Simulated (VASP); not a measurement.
# Mg2NCl in VASP: a series of runs

Mg2NCl is run at these levels: PBEsol; tasks: single point.

Program: VASP 6.6.1. These are calculated values, not measurements. Logs are shortened: lines on timing, memory, paths and dates and some standing lists are left out, and cuts for length are marked.

## 1. The cell of the first run

Symmetry: R-3m, No. 166, trigonal system. The conventional cell has a = 3.321 Å, b = 3.321 Å, c = 18.009 Å, α = 90.00°, β = 90.00°, γ = 120.00°. Within 2.9 Å of Mg (site symmetry 3m) lie 3 N at 2.17 Å and 3 Cl at 2.76 Å and 3 Mg at 2.79 Å. Within 2.9 Å of N (site symmetry -3m) lie 6 Mg at 2.17 Å. Cl (site symmetry -3m) has 6 Mg at 2.76 Å and 6 Cl at 3.32 Å and 6 N at 3.56 Å within 3.6 Å.

## 2. Single point, PBEsol

INCAR reads:

```
PREC = Accurate ; ENCUT = 520
EDIFF = 1E-7 ; ISMEAR = 0
SIGMA = 0.1 ; LREAL = False
LASPH = True ; NELM = 80
ALGO = Normal ; ISIF = 2
LWAVE = False ; LCHARG = True
GGA = PS ; LELF = True
LVHAR = True ; NBANDS = 16
```

KPOINTS reads:

```
regular mesh
0
Gamma
  6 6 6
```

POSCAR reads:

```
Mg2NCl
1.0
    1.6606670000      0.9587860000      6.0029770000
   -1.6606670000      0.9587860000      6.0029770000
    0.0000000000     -1.9175730000      6.0029770000
Mg N Cl
2 1 1
Direct
    0.2228150000      0.2228150000      0.2228150000
    0.7771850000      0.7771850000      0.7771850000
    0.5000000000      0.5000000000      0.5000000000
    1.0000000000      0.0000000000      0.0000000000
```

Potentials or basis: VASP PAW PBE potentials, release 64 (Mg, N, Cl).

Started as:

```console
> cat potpaw_PBE.64/Mg/POTCAR potpaw_PBE.64/N/POTCAR potpaw_PBE.64/Cl/POTCAR > POTCAR
> mpirun -np 1 vasp_std > vasp.out
```

OUTCAR:

```text
PREC = Accurate
   ENCUT = 520
   EDIFF = 1E-7
   ISMEAR = 0
   LREAL = False
   LASPH = True
   NELM = 80
   ISIF = 2
   GGA = PS

 ion  position               nearest neighbor table
   1  0.223  0.223  0.223-   3 2.17   3 2.17   3 2.17   4 2.76   4 2.76   4 2.76   2 2.79   2 2.79
                             2 2.79
   2  0.777  0.777  0.777-   3 2.17   3 2.17   3 2.17   4 2.76   4 2.76   4 2.76   1 2.79   1 2.79
                             1 2.79
   3  0.500  0.500  0.500-   1 2.17   2 2.17   1 2.17   1 2.17   2 2.17   2 2.17
   4  0.000  0.000  0.000-   2 2.76   1 2.76   2 2.76   2 2.76   1 2.76   1 2.76

  LATTYP: Found a trigonal (rhomboedric) cell.
 ALAT       =     6.3018107192
 COS(alpha) =     0.8611121043

  Lattice vectors:

 A1 = (   1.6606670000,   0.9587860000,   6.0029770000)
 A2 = (  -1.6606670000,   0.9587860000,   6.0029770000)
 A3 = (   0.0000000000,  -1.9175730000,   6.0029770000)

Analysis of symmetry for initial positions (statically):
=====================================================================
 Subroutine PRICEL returns:
 Original cell was already a primitive cell.

 Routine SETGRP: Setting up the symmetry group for a
 trigonal (rhombohedral) supercell.

 Subroutine GETGRP returns: Found 12 space group operations
 (whereof 12 operations were pure point group operations)
 out of a pool of 12 trial point group operations.

The static configuration has the point symmetry D_3d.

Analysis of symmetry for dynamics (positions and initial velocities):
=====================================================================
 Subroutine PRICEL returns:
 Original cell was already a primitive cell.

 Routine SETGRP: Setting up the symmetry group for a
 trigonal (rhombohedral) supercell.

 Subroutine GETGRP returns: Found 12 space group operations
 (whereof 12 operations were pure point group operations)
 out of a pool of 12 trial point group operations.

The dynamic configuration has the point symmetry D_3d.

 Subroutine INISYM returns: Found 12 space group operations
 (whereof 12 operations are pure point group operations),
 and found     1 'primitive' translations

----------------------------------------------------------------------------------------

                                     Primitive cell

  volume of cell :      57.3485

  direct lattice vectors                    reciprocal lattice vectors
     1.660667000  0.958786000  6.002977000     0.301083842  0.173830874  0.055528014
    -1.660667000  0.958786000  6.002977000    -0.301083842  0.173830874  0.055528014
     0.000000000 -1.917573000  6.002977000     0.000000000 -0.347661749  0.055527985

  length of vectors
     6.301810719  6.301810719  6.301810777     0.352068194  0.352068194  0.352068244

  position of ions in fractional coordinates (direct lattice)
     0.222815000  0.222815000  0.222815000
     0.777185000  0.777185000  0.777185000
     0.500000000  0.500000000  0.500000000
     0.000000000  0.000000000  0.000000000

  ion indices of the primitive-cell ions
   primitive index   ion index
                 1           1
                 2           2
                 3           3
                 4           4

----------------------------------------------------------------------------------------

 KPOINTS: regular mesh

Automatic generation of k-mesh.
 Grid dimensions read from file:
 generate k-points for:    6    6    6

 Generating k-lattice:

  Cartesian coordinates                     Fractional coordinates (reciprocal lattice)
     0.050180640  0.028971812  0.009254669     0.166666667 -0.000000000  0.000000000
    -0.050180640  0.028971812  0.009254669    -0.000000000  0.166666667  0.000000000
     0.000000000 -0.057943625  0.009254664     0.000000000  0.000000000  0.166666667

  Length of vectors
     0.058678032  0.058678032  0.058678041

  Shift w.r.t. Gamma in fractional coordinates (k-lattice)
     0.000000000  0.000000000  0.000000000

 Subroutine IBZKPT returns following result:
 ===========================================

 Found     32 irreducible k-points:

 Following reciprocal coordinates:
            Coordinates               Weight
  0.000000  0.000000  0.000000      1.000000
  0.166667  0.000000  0.000000      6.000000
  0.333333  0.000000 -0.000000      6.000000
  0.500000  0.000000 -0.000000      3.000000
  0.166667  0.166667  0.000000      6.000000
  0.333333  0.166667 -0.000000     12.000000
[... 16 lines left out ...]
  0.500000  0.500000  0.166667      6.000000
 -0.333333  0.500000  0.166667     12.000000
 [... further k-points ...]
   k-points           NKPTS =     32   k-points in BZ     NKDIM =     32   number of bands    NBANDS=     16
   number of dos      NEDOS =    301   number of ions     NIONS =      4
   total plane-waves  NPLWV = 110592
   dimension x,y,z NGX =    48 NGY =   48 NGZ =   48
   dimension x,y,z NGXF=    96 NGYF=   96 NGZF=   96
   ions per type =               2   1   1
   NGX,Y,Z   is equivalent  to a cutoff of  12.66, 12.66, 12.66 a.u.
   NGXF,Y,Z  is equivalent  to a cutoff of  25.33, 25.33, 25.33 a.u.
 SYSTEM =  unknown system
   PREC   = accura    normal or accurate (medium, high low for compatibility)
   ISTART =      0    job   : 0-new  1-cont  2-samecut
   ICHARG =      2    charge: 1-file 2-atom 10-const
   ISPIN  =      1    spin polarized calculation?
   LNONCOLLINEAR =      F non collinear calculations
   LSORBIT =      F    spin-orbit coupling
   LASPH  =      T    aspherical Exc in radial PAW
   ENCUT  =  520.0 eV  38.22 Ry    6.18 a.u.  11.72 11.72 11.72*2*pi/ulx,y,z
   NELM   =     80;   NELMIN=  2; NELMDL= -5     # of ELM steps
   EDIFF  = 0.1E-06   stopping-criterion for ELM
   LREAL  =      F    real-space projection
   EDIFFG = 0.1E-05   stopping-criterion for IOM
   NSW    =      0    number of steps for IOM
   IBRION =     -1    ionic relax: 0-MD 1-quasi-New 2-CG
   NFREE  =      0    steps in history (QN), initial steepest desc. (CG)
   ISIF   =      2    stress and relaxation
   ISYM   =      2    0-nonsym 1-usesym 2-fastsym
   POTIM  = 0.5000    time-step for ionic-motion
   TEBEG  =    0.0;   TEEND  =   0.0 temperature during run
   PSTRESS=    0.0 pullay stress
   NELECT =      16.0000    total number of electrons
   NUPDOWN=      -1.0000    fix difference up-down
   EMIN   =  10.00;   EMAX   =-10.00  energy-range for DOS
   EFERMI =   0.00;   METHOD = LEGACY
   ISMEAR =     0;   SIGMA  =   0.10  broadening in eV -4-tet -1-fermi 0-gaus
   EFERMI_NEDOS =   21; number of points for ismear=-14 and -15
   IALGO  =     38    algorithm
   IMIX   =      4    mixing-type and parameters
     AMIX     =   0.40;   BMIX     =  1.00
     AMIX_MAG =   1.60;   BMIX_MAG =  1.00
  volume/ion in A,a.u.               =      14.34        96.75
  Fermi-wavevector in a.u.,A,eV,Ry     =   1.069730  2.021496 15.569441  1.144322
  Thomas-Fermi vector in A             =   2.205418
   LORBIT       =      0    0 simple, 1 ext, 2 COOP (PROOUT), +10 PAW based schemes
   GGA     = PS    functional components
   LHFCALC =     F    Hartree Fock is set to
   AEXX    =    0.0000 exact exchange contribution
   IVDW    =     0    specifies the selected vdW correction
   LEPSILON=     F    determine dielectric tensor
   LRPA    =     F    only Hartree local field effects (RPA)
 non-spin polarized calculation
 Gauss-broadening in eV      SIGMA  =   0.10
  energy-cutoff  :      520.00
  volume of cell :       57.35
 maximum number of plane-waves:      1570
   NGX = 23   NGY = 23   NGZ = 23

 number of electron      16.0000000 magnetization

 Free energy of the ion-electron system (eV)
  ---------------------------------------------------
  ext. energy  EPLUGINS =         0.00000000
  ---------------------------------------------------
  free energy    TOTEN  =       -18.93460462 eV

  energy without entropy =      -18.93460462  energy(sigma->0) =      -18.93460462

 E-fermi :   4.4361     XC(G=0): -10.1000

 val. band max:        3.9322288999   @ k =   0.0000   0.0000   0.0000
 cond. band min:       6.0795313154   @ k =   0.0000   0.0000   0.0000
 fundamental gap:      2.1473024155
 Fermi energy:         4.4360927157

 k-point     1 :       0.0000    0.0000    0.0000
  band No.  band energies     occupation
      1     -12.5308      2.00000
      2      -8.7513      2.00000
      3      -2.3559      2.00000
      4       1.6090      2.00000
      5       1.6090      2.00000
      6       2.9262      2.00000
[... 8 lines left out ...]
     15      14.1423      0.00000
     16      14.1423      0.00000

 k-point     2 :       0.1667    0.0000    0.0000
  band No.  band energies     occupation
      1     -12.3310      2.00000
      2      -8.5521      2.00000
      3      -2.0224      2.00000
      4       0.4435      2.00000
      5       1.3843      2.00000
      6       2.5525      2.00000
[... 8 lines left out ...]
     15      13.9409      0.00000
     16      14.5107      0.00000

 k-point     3 :       0.3333    0.0000   -0.0000
  band No.  band energies     occupation
      1     -11.8829      2.00000
      2      -8.0979      2.00000
      3      -1.3575      2.00000
      4      -1.1714      2.00000
      5       0.7919      2.00000
      6       0.9828      2.00000
[... 8 lines left out ...]
     15      13.7474      0.00000
     16      15.8257      0.00000

 k-point     4 :       0.5000    0.0000   -0.0000
  band No.  band energies     occupation
      1     -11.6270      2.00000
      2      -7.8330      2.00000
      3      -2.0960      2.00000
      4      -0.6431      2.00000
      5       0.0203      2.00000
      6       0.8011      2.00000
[... 8 lines left out ...]
     15      13.5261      0.00000
     16      16.0172      0.00000
[... 324 lines left out ...]
 k-point    22 :      -0.1667    0.3333    0.1667
  band No.  band energies     occupation
      1     -11.6342      2.00000
      2      -7.8262      2.00000
      3      -1.7702      2.00000
      4      -0.9362      2.00000
      5       0.0540      2.00000
      6       0.7190      2.00000
[... 8 lines left out ...]
     15      14.1842      0.00000
     16      15.3531      0.00000

 k-point    23 :       0.5000    0.5000    0.1667
  band No.  band energies     occupation
      1     -11.8742      2.00000
      2      -8.1252      2.00000
      3      -1.4880      2.00000
      4      -1.2191      2.00000
      5       0.9651      2.00000
      6       1.3722      2.00000
[... 8 lines left out ...]
     15      14.2160      0.00000
     16      15.9714      0.00000

 k-point    24 :      -0.3333    0.5000    0.1667
  band No.  band energies     occupation
      1     -11.6304      2.00000
      2      -7.8342      2.00000
      3      -1.8541      2.00000
      4      -1.0579      2.00000
      5       0.0665      2.00000
      6       1.1684      2.00000
[... 8 lines left out ...]
     15      14.4959      0.00000
     16      16.4999      0.00000

 [... further k-points ...]
[... 5 lines left out ...]
  --------------------------------------------------------------------------------------
  -------------------------------------------------------------------------------------
  Total       -1.0851604     -1.0851600     -0.9591731      0.0000000      0.0000001      0.0000000
  in kB      -30.3167199    -30.3167069    -26.7969431      0.0000000      0.0000015      0.0000000
  external PRESSURE =     -29.1434566 kB  Pullay stress =       0.0000000 kB

 VOLUME and BASIS-vectors are now :
 -----------------------------------------------------------------------------
  energy-cutoff  :      520.00
  volume of cell :       57.35
      direct lattice vectors                 reciprocal lattice vectors
     1.660667000  0.958786000  6.002977000     0.301083842  0.173830874  0.055528014
    -1.660667000  0.958786000  6.002977000    -0.301083842  0.173830874  0.055528014
     0.000000000 -1.917573000  6.002977000     0.000000000 -0.347661749  0.055527985

 POSITION                                       TOTAL-FORCE (eV/Angst)
 -----------------------------------------------------------------------------------
      0.00000     -0.00000      4.01266         0.000000      0.000000     -0.068754
      0.00000     -0.00000     13.99627         0.000000     -0.000000      0.068754
      0.00000     -0.00000      9.00447         0.000000     -0.000000      0.000000
      0.00000      0.00000      0.00000         0.000000     -0.000000     -0.000000
 -----------------------------------------------------------------------------------
    total drift:                                0.000000     -0.000000     -0.000000

  FREE ENERGIE OF THE ION-ELECTRON SYSTEM (eV)
  ---------------------------------------------------
  free  energy   TOTEN  =       -18.9346046250 eV

  energy  without entropy=      -18.9346046250  energy(sigma->0) =      -18.93460462
```

It took 96 s on 1 thread of Intel Xeon Platinum 8375C at 2.90GHz (Ice Lake), shared host; peak memory 0.31 GiB.

Results:

```yaml
Free_energy: -18.9346 eV
Pressure: -2.9 GPa
Largest_force: 0.069 eV/Å
Band_gap_on_the_k_mesh: 2.15 eV, direct
```

Forces on the atoms (eV/Å):
```
Mg   0.000  0.000 -0.069
Mg   0.000  0.000  0.069
N    0.000  0.000  0.000
Cl   0.000  0.000  0.000
```

Stress tensor (GPa, compression positive):
```
-3.03  0.00  0.00
 0.00 -3.03  0.00
 0.00  0.00 -2.68
```

Caveat: the PAW data sets were made with another functional, which shifts forces and pressure a little.

(Part 1 of 2 ends here.)
